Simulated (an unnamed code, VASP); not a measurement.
# AgI in two plane-wave programs, part 2 of 2

Wanted: the spread between two codes on one cell, functional and k mesh.  The cell comes out of the VASP series on this material, whose earlier steps may have relaxed, scaled or displaced it; both programs get it as it stands.

VASP 6.6.1 and the unnamed code.

So far. Step 4 (Side by side): The walks stopped with 0.00 GPa left in the unnamed code and -0.01 GPa in VASP; each walk ends within a tolerance, so the volume difference is uncertain by about these residues over the bulk modulus, most in soft cells.

The database entry behind the starting cell differs from later determinations by our own check (about 0.3 % short), so it need not match the best structure at ambient conditions.

### Step 5. The unnamed code: zone-centre phonons, LDA

Level of this step: the unnamed code beside VASP: Kohn-Sham DFT, plane waves, LDA (unnamed code).

Second derivatives magnify differences that forces hide, and they need a tight electronic threshold.

input.yaml

```yaml
crystal:
  lattice:
    - [0.0, 3.1749694043, 3.1749694043]
    - [3.1749694043, 0.0, 3.1749694043]
    - [3.1749694043, 3.1749694043, 0.0]
  atoms:
    - { symbol: I, position: [0.75, 0.75, 0.75] }
    - { symbol: Ag, position: [0.0, 0.0, 0.0] }
hamiltonian:
  xc: lda
  pseudopotentials: { kind: paw }
kpoints:
  mp_grid: { grid: [12, 12, 12] }
scf:
  occupations: { method: fixed }
phonons:
  method: dfpt
  qpoints: [[0, 0, 0]]
  dielectric: true
  rigid_motions: translations
```

Run with:

```console
dft run input.yaml --threads 4 --pin off --max-ram 9216MiB --backend cpu --events-out ev --progress --plain --runs-dir out
```

Numbers of over 12 decimals in the logs are rounded to 6 here.

Log:

```text
[...]
Crystal: 2 atoms, lattice volume = 64.010 Å³
Basis set: ecut = 420 eV, 1243 PW (Γ), exchange–correlation on 64×64×64 points (8 copies of the dense FFT grid, shifted against one another)
Bands: 22, of which v1, the nominal top of the filled ones, is band 18 counted from 1 (17 counted from 0)
Symmetry: 24 space group operations
k-points: 280 of 1728 (irreducible under 4 space group operations, time reversal used)
[...]
129.98      1             0.5527
  optical modes at Γ + LO–TO along q̂ = [0.0000, 0.0000, 1.0000]:
      ω (cm⁻¹)  modes    IR ((D/Å)²/amu)
        117.42      2             1.1054
        129.98      1             0.5527
--- Phonons (arbitrary-q DFPT): 1 explicit q-point ---
  q = [0, 0, 0] (of the zone-centre solve; hermiticity 3.62e-5, symmetrization 1.86e-12): -0.00 -0.00 0.00 117.42 117.42 117.42
  sum rule: each row above includes the acoustic sum rule's correction from the zone centre's row sums; it moved no ω² by more than (0.31 cm⁻¹)²
[key lines of the parts left out:]
SCF converged after 9 iterations
Free energy (F): -14814.309206 eV
Fermi energy:    7.522857 eV
```

Elapsed: 82 s, on 4 threads of Arm Neoverse V1, shared host; peak memory 1.6 GiB.

### Step 6. VASP: zone-centre phonons, LDA

The same cell, functional (in two slightly different forms) and mesh now go to VASP, with its own data sets and cutoff.

INCAR

```
SYSTEM = AgI
PREC = Accurate
ENCUT = 500
EDIFF = 1E-08
NELM = 100
ISMEAR = 0
SIGMA = 0.03
LREAL = .FALSE.
ALGO = Normal
GGA = CA
NBANDS = 15
LASPH = .TRUE.
LORBIT = 11
LWAVE = .FALSE.
LCHARG = .FALSE.
KPAR = 4
IBRION = 8
LEPSILON = .TRUE.
LPEAD = .TRUE.
ISIF = 2
```

POSCAR

```
AgI
1.0
    0.0000000000      3.1749694043      3.1749694043
    3.1749694043      0.0000000000      3.1749694043
    3.1749694043      3.1749694043      0.0000000000
I Ag
1 1
Direct
    0.7500000000      0.7500000000      0.7500000000
    0.0000000000      0.0000000000      0.0000000000
```

KPOINTS

```
Automatic mesh
0
Gamma
12 12 12
0 0 0
```

PAW data sets: I and Ag (LDA family, release 64).

Run with:

```console
mpirun -np 4 vasp_std
```

Log:

```text
[... set-up lines as in an earlier step ...]
 entering main loop
       N       E                     dE             d eps       ncg     rms          rms(c)
DAV:   1     0.896293299653E+02    0.89629E+02   -0.76365E+03  2192   0.984E+02
DAV:   2    -0.290397896292E+01   -0.92533E+02   -0.87141E+02  2580   0.202E+02
DAV:   3    -0.619737589831E+01   -0.32934E+01   -0.32845E+01  2650   0.401E+01
DAV:   4    -0.624711297087E+01   -0.49737E-01   -0.49735E-01  3329   0.469E+00
[...]
DAV:  12    -0.612369477729E+01    0.74676E-07   -0.33149E-07  2601   0.687E-03    0.102E-03
DAV:  13    -0.612369479510E+01   -0.17804E-07   -0.60497E-08  2727   0.185E-03    0.750E-04
DAV:  14    -0.612369479466E+01    0.43383E-09   -0.46420E-09  1913   0.608E-04
   1 F= -.61236948E+01 E0= -.61236948E+01  d E =-.847282E-23
 Linear response reoptimize wavefunctions to high precision
DAV:   1    -0.612369479478E+01   -0.11937E-09   -0.14297E-09  1822   0.265E-04
DAV:   2    -0.612369479482E+01   -0.35243E-10   -0.14699E-10  1262   0.857E-05
 Linear response to external field (no local field effect), progress :
[...]
force on displaced ion       1 direction 1 :  -2.961   0.000   0.000
 Born effective charge ion    1 direction 1 :  -1.170   0.000   0.000
 Linear response progress:
  Degree of freedom:   2/  2
       N       E                     dE             d eps       ncg     rms          rms(c)
RMM:   1    -0.307840113763E+00   -0.30784E+00   -0.22936E-01 13690   0.377E+00
RMM:   2    -0.304413385174E+00    0.34267E-02   -0.27857E-03 12624   0.390E-01    0.104E-01
RMM:   3    -0.304427934818E+00   -0.14550E-04   -0.42948E-05 13987   0.508E-02    0.617E-02
RMM:   4    -0.304503283932E+00   -0.75349E-04   -0.34678E-05 14366   0.376E-02    0.570E-03
RMM:   5    -0.304510407640E+00   -0.71237E-05   -0.11566E-06 14288   0.732E-03    0.295E-03
RMM:   6    -0.304512070405E+00   -0.16628E-05   -0.14477E-07 14421   0.231E-03    0.787E-04
RMM:   7    -0.304507055608E+00    0.50148E-05   -0.96455E-09 14832   0.465E-04    0.545E-05
RMM:   8    -0.304507687032E+00   -0.63142E-06   -0.32379E-10 14810   0.145E-04    0.366E-05
RMM:   9    -0.304507680472E+00    0.65600E-08   -0.32540E-10 15043   0.435E-05    0.577E-06
 first order change of Fermi-energy   0.11192E-01
 force on displaced ion       2 direction 1 :  -2.968  -0.000  -0.000
 Born effective charge ion    2 direction 1 :   1.170   0.000   0.000
 Born effective charges drift removed
 Linear response finished
```

Parts of OUTCAR (step 6):

```text
  Total       -0.0106600     -0.0106600     -0.0106600      0.0000000     -0.0000000      0.0000000
  in kB       -0.2668210     -0.2668210     -0.2668210      0.0000000     -0.0000000      0.0000000
  external PRESSURE =      -0.2668210 kB  Pullay stress =       0.0000000 kB

 POSITION                                       TOTAL-FORCE (eV/Angst)
 -----------------------------------------------------------------------------------
      4.76245      4.76245      4.76245        -0.000000      0.000000      0.000000
      0.00000      0.00000      0.00000         0.000000     -0.000000     -0.000000
 -----------------------------------------------------------------------------------
    total drift:                               -0.000000     -0.000000      0.000000

 MACROSCOPIC STATIC DIELECTRIC TENSOR (including local field effects in DFT)
 ------------------------------------------------------
           5.824567    -0.000000    -0.000000
          -0.000000     5.824567     0.000000
          -0.000000     0.000000     5.824567
 ------------------------------------------------------

 MACROSCOPIC STATIC DIELECTRIC TENSOR IONIC CONTRIBUTION
 ------------------------------------------------------
           1.303795    -0.000000     0.000000
          -0.000000     1.303795     0.000000
           0.000000     0.000000     1.303795
 ------------------------------------------------------

[... 1 part as in an earlier step ...]

[... 1 further part left out ...]
```

### Step 7. Comparison

Compared:

| quantity | unnamed code | VASP | difference |
| --- | --- | --- | --- |
| ε∞ xx | 5.93 | 5.82 | +1.77 % |
| ε∞ yy | 5.93 | 5.82 | +1.77 % |
| ε∞ zz | 5.93 | 5.82 | +1.77 % |
| Born charge of I1 (mean of the diagonal) (e) | -1.18 | -1.17 | -0.01 |
| Born charge of Ag2 (mean of the diagonal) (e) | 1.18 | 1.17 | +0.01 |
| mode 4 to 6 (cm⁻¹) | 117.4 | 117.6 | -0.14 % |

### Step 8. Results

| Quantity | Value |
| --- | --- |
| difference in volume (relaxation of cell and atoms, LDA) | -0.061 % |
| difference in mode 4 to 6 (zone-centre phonons, LDA) | -0.14 % |
| difference in ε∞ xx (zone-centre phonons, LDA) | +1.8 % |

In words: The difference in volume is -0.061 % (relaxation of cell and atoms, LDA), within the 1.2 % picked in this series as the mark of a large difference, as far as the stopping tolerances let one tell. Among the rows given in per cent, the largest difference of the zone-centre phonons, LDA pair is in ε∞ xx, +1.8 %; the dielectric tensor converges slowly with the mesh, which the unnamed code refines and VASP takes as typed. Differences of this kind measure data sets and numerical settings, not the functional's error against experiment.

[Lines on the potential files, build, host, timing and source positions are cut from VASP's logs without a mark.]

[Logs are printed without paths, hosts, clocks, repeated set-up lines and the standing remarks that a program may print on its own settings, such as how far it seeks lower states.]

[Hosts, paths, dates, database ids (printed as entryN), source tags and the programs' standing remarks are cut or masked in the printed files.]
